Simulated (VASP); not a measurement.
# Si15C15F (a cell with a defect) in VASP: relaxation of the atoms with PBE

Aim: the relaxation of the atoms of Si15C15F (a cell with a defect) with PBE.

Everything below comes from runs of VASP 6.6.1. Logs are shortened: lines on timing, memory, paths and dates and some standing lists are left out, and cuts for length are marked.

## Step 1: The cell of the first run

The cell holds a defect, 31 atoms: a = 7.586 Å, b = 7.586 Å, c = 7.586 Å, α = 109.47°, β = 109.47°, γ = 109.47°.

## Step 2: Relaxation of the atoms, PBE, collinear spin

INCAR reads:

```
SYSTEM = Si15C15F
  ALGO = Normal
  EDIFF = 1E-7
  EDIFFG = -0.03
  ENCUT = 520
  GGA = PE
  GGA_COMPAT = .FALSE.
  IBRION = 2
  ISIF = 2
  ISMEAR = -1
  ISPIN = 2
  LASPH = .TRUE.
  LCHARG = .FALSE.
  LORBIT = 11
  LREAL = Auto
  LWAVE = .FALSE.
  MAGMOM = 0 0 0 0 0 0 0 0 0 0 0 0 0 0 0 0 0.02 0.01 0.02 0.02 0.15 0.15 0.02 0.01 0.15 0.01 0 0.02 0.02 0 0
  NELM = 200
  NELMIN = 4
  NSW = 100
  NUPDOWN = 1.0
  PREC = Accurate
  SIGMA = 0.01
```

KPOINTS reads:

```
Automatic mesh
0
Gamma
  1 1 1
  0.25 0.25 0.25
```

POSCAR reads:

```
Si15C15F
1.0
   -4.3797050000      4.3797050000     -4.3797050000
    4.3797050000      4.3797050000      4.3797050000
    4.3797050000     -4.3797050000     -4.3797050000
Si F C
15 1 15
Direct
    0.0000000000      0.0000000000      0.7500000000
    0.0000000000      0.2500000000      0.5000000000
    0.0000000000      0.5000000000      0.2500000000
    0.0000000000      0.7500000000      0.0000000000
    0.2500000000      0.0000000000      0.5000000000
    0.2500000000      0.5000000000      0.0000000000
    0.2500000000      0.7500000000      0.7500000000
    0.5000000000      0.0000000000      0.2500000000
    0.5000000000      0.2500000000      0.0000000000
    0.5000000000      0.5000000000      0.7500000000
    0.5000000000      0.7500000000      0.5000000000
    0.7500000000      0.0000000000      0.0000000000
    0.7500000000      0.2500000000      0.7500000000
    0.7500000000      0.5000000000      0.5000000000
    0.7500000000      0.7500000000      0.2500000000
    0.0000000000      0.0000000000      0.0000000000
    0.0000000000      0.2500000000      0.7500000000
    0.0000000000      0.5000000000      0.5000000000
    0.0000000000      0.7500000000      0.2500000000
    0.2500000000      0.0000000000      0.7500000000
    0.2500000000      0.2500000000      0.5000000000
    0.2500000000      0.5000000000      0.2500000000
    0.2500000000      0.7500000000      0.0000000000
    0.5000000000      0.0000000000      0.5000000000
    0.5000000000      0.2500000000      0.2500000000
    0.5000000000      0.5000000000      0.0000000000
    0.5000000000      0.7500000000      0.7500000000
    0.7500000000      0.0000000000      0.2500000000
    0.7500000000      0.2500000000      0.0000000000
    0.7500000000      0.5000000000      0.7500000000
    0.7500000000      0.7500000000      0.5000000000
```

Potentials or basis: VASP PAW PBE potentials, release 64 (Si, F, C).

Launch:

```
> cat potpaw_PBE.64/Si/POTCAR potpaw_PBE.64/F/POTCAR potpaw_PBE.64/C/POTCAR > POTCAR
> mpirun -np 1 vasp_std > vasp.out
```

OUTCAR:

```text
SYSTEM = Si15C15F
   EDIFF = 1E-7
   EDIFFG = -0.03
   ENCUT = 520
   GGA = PE
   IBRION = 2
   ISIF = 2
   ISMEAR = -1
   ISPIN = 2
   LASPH = .TRUE.
   LORBIT = 11
   LREAL = Auto
   NELM = 200
   NELMIN = 4
   NSW = 100
   NUPDOWN = 1.0
   PREC = Accurate

 ion  position               nearest neighbor table
   1  0.000  0.000  0.750-  16 1.90  17 1.90  20 1.90  31 1.90   6 3.10   9 3.10  14 3.10  11 3.10
                             5 3.10   2 3.10   7 3.10   4 3.10  15 3.10  12 3.10  13 3.10
   2  0.000  0.250  0.500-  17 1.90  18 1.90  21 1.90  28 1.90   7 3.10  10 3.10  15 3.10   8 3.10
                             5 3.10   6 3.10   1 3.10   3 3.10  12 3.10  13 3.10  14 3.10
   3  0.000  0.500  0.250-  18 1.90  19 1.90  22 1.90  29 1.90   5 3.10  11 3.10  12 3.10   9 3.10
                             2 3.10   6 3.10   7 3.10   4 3.10  13 3.10  14 3.10  15 3.10
   4  0.000  0.750  0.000-  16 1.90  19 1.90  23 1.90  30 1.90   8 3.10  13 3.10  10 3.10  15 3.10
                             3 3.10   5 3.10   6 3.10   7 3.10  14 3.10   1 3.10  12 3.10
   5  0.250  0.000  0.500-  19 1.90  20 1.90  21 1.90  24 1.90  10 3.10  13 3.10   3 3.10  15 3.10
                             7 3.10   8 3.10   9 3.10   1 3.10   4 3.10  11 3.10   2 3.10
   6  0.250  0.500  0.000-  17 1.90  22 1.90  23 1.90  26 1.90   8 3.10  15 3.10   1 3.10  13 3.10
                             7 3.10   3 3.10   9 3.10  10 3.10   2 3.10  11 3.10   4 3.10
   7  0.250  0.750  0.750-  18 1.90  20 1.90  23 1.90  27 1.90   9 3.10  12 3.10   2 3.10  14 3.10
                             4 3.10   5 3.10   6 3.10   8 3.10   1 3.10   3 3.10  10 3.10  11 3.10
   8  0.500  0.000  0.250-  23 1.90  24 1.90  25 1.90  28 1.90   2 3.10  14 3.10   6 3.10   4 3.10
                             9 3.10  11 3.10  12 3.10  13 3.10   7 3.10   5 3.10  15 3.10
   9  0.500  0.250  0.000-  20 1.90  25 1.90  26 1.90  29 1.90   3 3.10  15 3.10   7 3.10   1 3.10
[... 15 lines left out ...]
  18  0.000  0.500  0.500-   2 1.90   3 1.90   7 1.90  14 1.90
  19  0.000  0.750  0.250-   3 1.90   4 1.90   5 1.90  15 1.90
  20  0.250  0.000  0.750-   1 1.90   5 1.90   7 1.90   9 1.90
  21  0.250  0.250  0.500-   2 1.90   5 1.90  10 1.90
  22  0.250  0.500  0.250-   3 1.90   6 1.90  11 1.90
  23  0.250  0.750  0.000-   4 1.90   6 1.90   7 1.90   8 1.90
  24  0.500  0.000  0.500-   5 1.90   8 1.90  11 1.90  13 1.90
  25  0.500  0.250  0.250-   8 1.90   9 1.90  14 1.90
  26  0.500  0.500  0.000-   6 1.90   9 1.90  10 1.90  15 1.90
  27  0.500  0.750  0.750-   7 1.90  10 1.90  11 1.90  12 1.90
  28  0.750  0.000  0.250-   2 1.90   8 1.90  12 1.90  15 1.90
  29  0.750  0.250  0.000-   3 1.90   9 1.90  12 1.90  13 1.90
  30  0.750  0.500  0.750-   4 1.90  10 1.90  13 1.90  14 1.90
  31  0.750  0.750  0.500-   1 1.90  11 1.90  14 1.90  15 1.90

  LATTYP: Found a body centered cubic cell.
 ALAT       =     8.7594100000

  Lattice vectors:

 A1 = (  -4.3797050000,   4.3797050000,  -4.3797050000)
 A2 = (   4.3797050000,   4.3797050000,   4.3797050000)
 A3 = (   4.3797050000,  -4.3797050000,  -4.3797050000)

Analysis of symmetry for initial positions (statically):
=====================================================================
 Subroutine PRICEL returns:
 Original cell was already a primitive cell.

 Routine SETGRP: Setting up the symmetry group for a
 body centered cubic supercell.

 Subroutine GETGRP returns: Found  6 space group operations
 (whereof  6 operations were pure point group operations)
 out of a pool of 48 trial point group operations.

The static configuration has the point symmetry C_3v.

Analysis of symmetry for dynamics (positions and initial velocities):
=====================================================================
 Subroutine PRICEL returns:
 Original cell was already a primitive cell.

 Routine SETGRP: Setting up the symmetry group for a
 body centered cubic supercell.

 Subroutine GETGRP returns: Found  6 space group operations
 (whereof  6 operations were pure point group operations)
 out of a pool of 48 trial point group operations.

The dynamic configuration has the point symmetry C_3v.

Analysis of structural, dynamic, and magnetic symmetry:
=====================================================================
 Subroutine PRICEL returns:
 Original cell was already a primitive cell.

 Routine SETGRP: Setting up the symmetry group for a
 body centered cubic supercell.

 Subroutine GETGRP returns: Found  6 space group operations
 (whereof  6 operations were pure point group operations)
 out of a pool of 48 trial point group operations.

The overall configuration has the point symmetry C_3v.

 Subroutine INISYM returns: Found  6 space group operations
[... 139 lines left out ...]
   POTIM  = 0.5000    time-step for ionic-motion
   TEBEG  =    0.0;   TEEND  =   0.0 temperature during run
   PSTRESS=    0.0 pullay stress
   NELECT =     127.0000    total number of electrons
   NUPDOWN=       1.0000    fix difference up-down
   EMIN   =  10.00;   EMAX   =-10.00  energy-range for DOS
   EFERMI =   0.00;   METHOD = LEGACY
   ISMEAR =    -1;   SIGMA  =   0.01  broadening in eV -4-tet -1-fermi 0-gaus
   EFERMI_NEDOS =   21; number of points for ismear=-14 and -15
   IALGO  =     38    algorithm
   IMIX   =      4    mixing-type and parameters
     AMIX     =   0.40;   BMIX     =  1.00
     AMIX_MAG =   1.60;   BMIX_MAG =  1.00
  volume/ion in A,a.u.               =      10.84        73.15
  Fermi-wavevector in a.u.,A,eV,Ry     =   1.183617  2.236712 19.061073  1.400949
  Thomas-Fermi vector in A             =   2.319848
   LORBIT       =     11    0 simple, 1 ext, 2 COOP (PROOUT), +10 PAW based schemes
   GGA     = PE    functional components
   LHFCALC =     F    Hartree Fock is set to
   AEXX    =    0.0000 exact exchange contribution
   IVDW    =     0    specifies the selected vdW correction
   LEPSILON=     F    determine dielectric tensor
   LRPA    =     F    only Hartree local field effects (RPA)
 conjugate gradient relaxation of ions
 spin polarized calculation
  energy-cutoff  :      520.00
  volume of cell :      336.04
 maximum number of plane-waves:      9024
 NGX is ok and might be reduce to    56
   NGX = 29   NGY = 29   NGZ = 29

--------------------------------------- Ionic step        1  -------------------------------------------

 number of electron     126.9999986 magnetization       1.0000020

 Free energy of the ion-electron system (eV)
  ---------------------------------------------------
  ext. energy  EPLUGINS =         0.00000000
  ---------------------------------------------------
  free energy    TOTEN  =      -220.46111830 eV

  energy without entropy =     -220.46111828  energy(sigma->0) =     -220.46111829

------------------------ aborting loop because EDIFF is reached ----------------------------------------

  FORCE on cell =-STRESS in cart. coord.  units (eV):
  Direction    XX          YY          ZZ          XY          YZ          ZX
  --------------------------------------------------------------------------------------
  -------------------------------------------------------------------------------------
  Total        1.2981999      1.2981999      1.2981999     -0.6388215      0.6388215      0.6388215
  in kB        6.1895287      6.1895287      6.1895287     -3.0457590      3.0457590      3.0457590
  external PRESSURE =       6.1895287 kB  Pullay stress =       0.0000000 kB
[... 176 lines left out ...]
  FREE ENERGIE OF THE ION-ELECTRON SYSTEM (eV)
  ---------------------------------------------------
  free  energy   TOTEN  =      -222.2698637620 eV

  energy  without entropy=     -222.2560008184  energy(sigma->0) =     -222.26293229

[... ionic steps 4 to 13 ...]

--------------------------------------- Ionic step       14  -------------------------------------------

 number of electron     126.9999997 magnetization       1.0000001

------------------------ aborting loop because EDIFF is reached ----------------------------------------
[... 125 lines left out ...]
--------------------------------------- Ionic step       16  -------------------------------------------

 number of electron     126.9999997 magnetization       1.0000001

 Free energy of the ion-electron system (eV)
  ---------------------------------------------------
  ext. energy  EPLUGINS =         0.00000000
  ---------------------------------------------------
  free energy    TOTEN  =      -222.63394207 eV

  energy without entropy =     -222.62007912  energy(sigma->0) =     -222.62701059

 E-fermi :   8.6985     XC(G=0): -11.0277

 val. band max:        8.6984784367   @ k =   0.2500   0.2500   0.2500
 cond. band min:       8.6984785429   @ k =   0.2500   0.2500   0.2500
 fundamental gap:      0.0000001062
 Fermi energy:         8.5599224447

 spin component 1

 k-point     1 :       0.2500    0.2500    0.2500
  band No.  band energies     occupation
      1     -18.3705      1.00000
      2      -6.9676      1.00000
      3      -6.9676      1.00000
      4      -6.8053      1.00000
      5      -6.1139      1.00000
      6      -4.5051      1.00000
[... 67 lines left out ...]
     74      11.9342      0.00000
     75      12.0242      0.00000
 Fermi energy:         8.6984784898

 spin component 2

 k-point     1 :       0.2500    0.2500    0.2500
  band No.  band energies     occupation
      1     -18.3660      1.00000
      2      -6.9413      1.00000
      3      -6.9413      1.00000
      4      -6.7890      1.00000
      5      -6.0641      1.00000
      6      -4.4910      1.00000
[... 67 lines left out ...]
     74      11.9987      0.00000
     75      12.0461      0.00000
 [bands above 75 left out]

------------------------ aborting loop because EDIFF is reached ----------------------------------------

  FORCE on cell =-STRESS in cart. coord.  units (eV):
  Direction    XX          YY          ZZ          XY          YZ          ZX
  --------------------------------------------------------------------------------------
  -------------------------------------------------------------------------------------
  Total        5.7596799      5.7596799      5.7596799     -0.0768290      0.0768290      0.0768290
  in kB       27.4608744     27.4608744     27.4608744     -0.3663038      0.3663038      0.3663038
  external PRESSURE =      27.4608744 kB  Pullay stress =       0.0000000 kB
[... 46 lines left out ...]
  FREE ENERGIE OF THE ION-ELECTRON SYSTEM (eV)
  ---------------------------------------------------
  free  energy   TOTEN  =      -222.6339420651 eV

  energy  without entropy=     -222.6200791215  energy(sigma->0) =     -222.62701059

 reached required accuracy - stopping structural energy minimisation

 total charge

# of ion       s       p       d       tot
------------------------------------------
    1        0.738   0.907   0.000   1.645
    2        0.702   0.964   0.000   1.666
    3        0.702   0.964   0.000   1.666
    4        0.738   0.907   0.000   1.645
    5        0.702   0.964   0.000   1.666
    6        0.702   0.964   0.000   1.666
[... 23 lines left out ...]
   30        0.832   1.708   0.000   2.540
   31        0.832   1.708   0.000   2.540
--------------------------------------------------
tot         24.940  44.227   0.000  69.167

 magnetization (x)

# of ion       s       p       d       tot
------------------------------------------
    1       -0.000   0.001   0.000   0.001
    2       -0.001  -0.001   0.000  -0.002
    3       -0.001  -0.001   0.000  -0.002
    4       -0.000   0.001   0.000   0.001
    5       -0.001  -0.001   0.000  -0.002
    6       -0.001  -0.001   0.000  -0.002
[... 23 lines left out ...]
   30        0.000   0.002   0.000   0.002
   31        0.000   0.002   0.000   0.002
--------------------------------------------------
tot          0.035   0.476   0.000   0.511
```

Run time: 48 min. Hardware: 1 thread of Intel Xeon 8259CL, shared host; peak memory 0.58 GiB.

What came out:

```
Free energy                                           : -222.6339 eV
Energy gained by relaxing                             : 70.1 meV/atom
Ionic steps                                           : 16
Pressure after relaxing                               : 2.7 GPa
Largest force after relaxing                          : 0.023 eV/Å
Net moment                                            : 1.00 μB per cell
Site moments                                          : Si +0.00, -0.00 (each value once); F +0.00; C +0.01, +0.14, +0.00 (each value once) μB
Valence electrons inside the program's atomic spheres : Si 1.65, 1.67, 1.69 (each value once); F 6.08; C 2.54
```

Forces on the atoms (eV/Å):
```
Si   0.001  0.005 -0.001
Si  -0.010  0.004  0.006
Si  -0.010 -0.006 -0.004
Si   0.001  0.001 -0.005
Si  -0.006  0.004  0.010
Si  -0.006 -0.010 -0.004
Si   0.017  0.005 -0.005
Si   0.004 -0.006  0.010
Si   0.004 -0.010  0.006
Si  -0.007  0.000  0.007
Si  -0.007 -0.007  0.000
Si   0.005  0.001 -0.001
Si   0.005  0.005 -0.017
Si   0.000 -0.007  0.007
Si   0.005  0.017 -0.005
F    0.004  0.004 -0.004
C    0.003  0.008  0.009
C    0.001  0.001 -0.001
C    0.003 -0.009 -0.008
C   -0.009  0.008 -0.003
C    0.002  0.011 -0.002
C    0.002  0.002 -0.011
C   -0.009  0.003 -0.008
C    0.001  0.001 -0.001
C    0.011  0.002 -0.002
C    0.001  0.001 -0.001
C    0.010 -0.015  0.015
C    0.008 -0.009 -0.003
C    0.008  0.003  0.009
C   -0.015 -0.015 -0.010
C   -0.015  0.010  0.015
```

The path:
```
step  energy change (eV)  largest force (eV/Å)  pressure (GPa)
   1              0.0000                3.8761            0.62
   2             -1.8087                1.2450            1.42
   3             -1.8087                1.2455            1.43
   4             -2.0085                0.9723            2.00
   5             -2.0122                0.9202            2.10
   6             -2.1134                0.6674            2.43
   7             -2.1140                0.6433            2.46
   8             -2.1542                0.3511            2.78
   9             -2.1556                0.2887            2.86
  10             -2.1674                0.1234            2.82
  11             -2.1679                0.0992            2.83
  12             -2.1712                0.0700            2.79
  13             -2.1713                0.0695            2.79
  14             -2.1724                0.0493            2.77
  15             -2.1724                0.0493            2.78
  16             -2.1728                0.0231            2.75
```

Final structure:
```xyz
31
Lattice="-4.3797 4.3797 -4.3797 4.3797 4.3797 4.3797 4.3797 -4.3797 -4.3797" Properties=species:S:1:pos:R:3 pbc="T T T"
Si    3.1546   -3.1404   -3.1546
Si    3.2637   -1.0410   -1.1100
Si    3.2637    1.1100    1.0410
Si    3.1546    3.1546    3.1404
Si    1.1100   -1.0410   -3.2637
Si    1.1100    3.2637    1.0410
Si    5.4732    1.0867   -1.0867
Si   -1.0410    1.1100   -3.2637
Si   -1.0410    3.2637   -1.1100
Si    3.2768    1.0687   -3.2768
Si    3.2768    3.2768   -1.0687
Si   -3.1404    3.1546   -3.1546
Si    1.0867    1.0867   -5.4732
Si    1.0687    3.2768   -3.2768
Si    1.0867    5.4732   -1.0867
F     4.2462    4.2462   -4.2462
C     0.0225    2.1769   -6.5764
C     4.3898    0.0173   -0.0173
C     0.0225    6.5764   -2.1769
C     6.5764    2.1769   -0.0225
C     2.2905   -0.0862   -2.2905
C     2.2905    2.2905    0.0862
C     6.5764    0.0225   -2.1769
C     0.0173    0.0173   -4.3898
C    -0.0862    2.2905   -2.2905
C     0.0173    4.3898   -0.0173
C     4.3833    2.1987   -2.1987
C     2.1769    6.5764   -0.0225
C     2.1769    0.0225   -6.5764
C     2.1987    2.1987   -4.3833
C     2.1987    4.3833   -2.1987
```

Caveat: the k points lie up to 1.01 Å⁻¹ apart, too coarse for converged energies, forces and pressures; the total moment is fixed, so each spin has its own Fermi level and the state may be an excited one.
